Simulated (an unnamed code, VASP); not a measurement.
# Cross-check of Re (Rhenium) between VASP and the unnamed code, part 2 of 2

Aim: how closely do two programs agree when they are given the same cell, functional and k mesh? The structure shown is the end of the unnamed-code relaxation below.

VASP 6.6.1 and the unnamed code.

So far: The starting structure; the unnamed code: relaxation, PBEsol; VASP: single point, PBEsol, pair 1; Differences; VASP: single point, PBEsol, pair 2.

## Step 6: VASP: single point, PBEsol, pair 2 (continued)

Level of this step: PBEsol; plane waves and PAW (Re) (VASP).

Numbers of over 12 decimals in the logs are rounded to 6 here.

OUTCAR, selected parts (step 6):

```text
  Total        1.5340854      1.5340854      1.5120267     -0.0000000      0.0000000      0.0000000
  in kB       86.1756404     86.1756404     84.9365157     -0.0000000      0.0000000      0.0000000
  external PRESSURE =      85.7625989 kB  Pullay stress =       0.0000000 kB

 POSITION                                       TOTAL-FORCE (eV/Angst)
 -----------------------------------------------------------------------------------
     -0.00000      1.57741      1.10300         0.000000     -0.000000      0.000000
      1.36608      0.78871      3.30899        -0.000000      0.000000      0.000000
 -----------------------------------------------------------------------------------
    total drift:                               -0.000000      0.000000     -0.000000

  FREE ENERGIE OF THE ION-ELECTRON SYSTEM (eV)
  ---------------------------------------------------
  free  energy   TOTEN  =       -26.7224309978 eV

  energy  without entropy=      -26.7231434673  energy(sigma->0) =      -26.72266849

[... 1 part as in an earlier step ...]

[... 2 further parts left out ...]
[key lines of the parts left out:]
E-fermi :   8.0969
```

The run ends at a pressure of 8.58 GPa.

## Step 7: Comparison

What differs besides the data sets and the points named for the pairs above, as far as they apply: the data sets hold 30 valence electrons in the unnamed code (on its PAW soft_1 files) and 14 in VASP. Total energies have different zeros and are not compared.

Both answers:

| quantity | unnamed code | VASP | difference |
| --- | --- | --- | --- |
| pressure (GPa) | 8.26 | 8.58 | -0.32 |

## Step 8: unnamed code: relaxation, PBEsol

This run makes the geometry at which the two programs are then compared. The cell compared in this pair holds 28.81 Å³, against 28.52 Å³ for the pair before.

The structure compared here is the end of the unnamed-code relaxation.

Contents of input.yaml:

```yaml
crystal:
  lattice:
    - [2.740893546, 0.0, 0.0]
    - [-1.370446773, 2.3736834398, 0.0]
    - [0.0, 0.0, 4.4286337355]
  atoms:
    - { symbol: Re, position: [0.3333333333, 0.6666666667, 0.25] }
    - { symbol: Re, position: [0.6666666667, 0.3333333333, 0.75] }
kpoints:
  mp_grid: { grid: [18, 18, 12] }
hamiltonian:
  xc: pbesol
  pseudopotentials: { kind: paw, paw: { folder: soft_1 }, xc_functional: pbe }
scf:
  occupations: { method: methfessel_paxton, width: 0.2 }
output:
  forces: true
  stress: true
  eigenvalues: true
relax:
  adjacent_minimum: "off"
  f_tol: 0.001
  max_steps: 60
  cell: { stress_tol: 0.01, fix: [volume] }
```

Command:

```sh
$ dft run input.yaml --threads 4 --pin off --max-ram 10240MiB --backend cpu --events-out ev --progress --plain --runs-dir out
```

What it wrote:

```text
[...]
Crystal: 2 atoms, lattice volume = 28.813 Å³
Basis set: ecut = 420 eV, 573 PW (Γ), exchange–correlation on 40×40×60 points (8 copies of the dense FFT grid, shifted against one another)
Bands: 19, of which v1, the nominal top of the filled ones, is band 15 counted from 1 (14 counted from 0)
Symmetry: 24 space group operations
[...]
k-points: 259 of 3888
[...]
k-point 258: bands = [... 11 lower, 20.6203, 22.2730, 22.2730, 24.5081, 24.5081, 27.9173, 27.9173, 34.2492]
--- Relaxed structure (3 steps of the walk, 2 accepted, 1 SCFs on fresh bases) ---
[...]
cell:  # Å, volume = 28.8128 Å³
    - [2.741482, 0.0, 0.0]
    - [-1.370741, 2.374193, 0.0]
    - [0.0, 0.0, 4.426732]
  atoms:
    - { symbol: Re, position: [0.333333, 0.666667, 0.25] }
    - { symbol: Re, position: [0.666667, 0.333333, 0.75] }
[key lines of the parts left out:]
SCF converged after 4 iterations
Free energy (F): -21476.750162 eV
Fermi energy:    24.439637 eV
P = ⅓ Tr σ = 4.0158 GPa (40.158 kbar)
```

It took 8.4 s on 4 threads of Intel Xeon at 2.70GHz, shared host; peak memory 0.46 GiB.

## Step 9: VASP: single point, PBEsol, pair 3

The same cell, functional, mesh and smearing now go to VASP, with its own data sets.

Contents of INCAR:

```
SYSTEM = Re
PREC = Accurate
ENCUT = 600
EDIFF = 1E-06
NELM = 120
ISMEAR = 1
SIGMA = 0.2
LREAL = .FALSE.
ALGO = Normal
GGA = PS
NBANDS = 13
LASPH = .TRUE.
LORBIT = 11
LWAVE = .FALSE.
LCHARG = .FALSE.
ISIF = 2
GGA_COMPAT = .FALSE.
KPAR = 2
```

Contents of POSCAR:

```
Re
1.0
    2.7414822879      0.0000000000      0.0000000000
   -1.3707411440      2.3741933054      0.0000000000
    0.0000000000      0.0000000000      4.4267318135
Re
2
Direct
    0.3333333333      0.6666666667      0.2500000000
    0.6666666667      0.3333333333      0.7500000000
```

Contents of KPOINTS:

```
Automatic mesh
0
Gamma
18 18 12
0 0 0
```

Potentials, in the order of the species: Re (PBE family, release 64).

Command:

```sh
$ mpirun -np 2 vasp_std
```

What it wrote:

```text
[... set-up lines as in an earlier step ...]
 entering main loop
       N       E                     dE             d eps       ncg     rms          rms(c)
DAV:   1     0.310123035276E+02    0.31012E+02   -0.73428E+03 12682   0.146E+03
DAV:   2    -0.253061774526E+02   -0.56318E+02   -0.47637E+02 11294   0.333E+02
DAV:   3    -0.281759634175E+02   -0.28698E+01   -0.25672E+01 11888   0.988E+01
DAV:   4    -0.282206887209E+02   -0.44725E-01   -0.44215E-01 10638   0.666E+00
[...]
DAV:   9    -0.267340682197E+02    0.10534E-02   -0.53588E-04 12137   0.243E-01    0.458E-02
DAV:  10    -0.267340731247E+02   -0.49051E-05   -0.58606E-05 11202   0.101E-01    0.154E-02
DAV:  11    -0.267340737328E+02   -0.60807E-06   -0.17493E-07  6746   0.170E-02
   1 F= -.26734074E+02 E0= -.26734283E+02  d E =0.627177E-03
```

Parts of OUTCAR (step 9):

```text
  Total        0.7665265      0.7665265      0.7441787     -0.0000000      0.0000000      0.0000000
  in kB       42.6238843     42.6238843     41.3812015     -0.0000000      0.0000000      0.0000000
  external PRESSURE =      42.2096567 kB  Pullay stress =       0.0000000 kB

 POSITION                                       TOTAL-FORCE (eV/Angst)
 -----------------------------------------------------------------------------------
     -0.00000      1.58280      1.10668         0.000000      0.000000      0.000000
      1.37074      0.79140      3.32005        -0.000000     -0.000000      0.000000
 -----------------------------------------------------------------------------------
    total drift:                                0.000000     -0.000000     -0.000000

  FREE ENERGIE OF THE ION-ELECTRON SYSTEM (eV)
  ---------------------------------------------------
  free  energy   TOTEN  =       -26.7340737328 eV

  energy  without entropy=      -26.7347009101  energy(sigma->0) =      -26.73428279

[... 1 part as in an earlier step ...]

[... 2 further parts left out ...]
[key lines of the parts left out:]
E-fermi :   7.9684
```

The run ends at a pressure of 4.22 GPa.

## Step 10: Comparison

What differs besides the data sets and the points named for the pairs above, as far as they apply: the data sets hold 30 valence electrons in the unnamed code (on its PAW soft_1 files) and 14 in VASP. Total energies have different zeros and are not compared.

Both answers:

```csv
quantity,unnamed code,VASP,difference
pressure (GPa),4.02,4.22,-0.21
```

## Step 11: Summary of results

* difference in pressure (single point, PBEsol, pair 1): -0.57 GPa
* difference in pressure (single point, PBEsol, pair 2): -0.32 GPa
* difference in pressure (single point, PBEsol, pair 3): -0.21 GPa

What this shows: The difference in pressure is -0.57 GPa (single point, PBEsol, pair 1), within the 1 GPa picked in this series as the mark of a large difference. The data sets hold unlike numbers of valence electrons (30 in the unnamed code and 14 in VASP), so part of the differences may come from the potentials. 2 further pairs of this series are not shown here. Such differences can come from data sets, numerical settings and the points named under the comparisons, not from the functional's error against experiment.

[Lines on the potential files, build, host, timing and source positions are cut from VASP's logs without a mark.]

[Logs are printed without paths, hosts, clocks, repeated set-up lines and the standing remarks that a program may print on its own settings, such as how far it seeks lower states.]

[Hosts, paths, dates, database ids (printed as entryN), source tags and the programs' standing remarks are cut or masked in the printed files.]

[VASP runs that did not converge can be left out without a line of their own.]
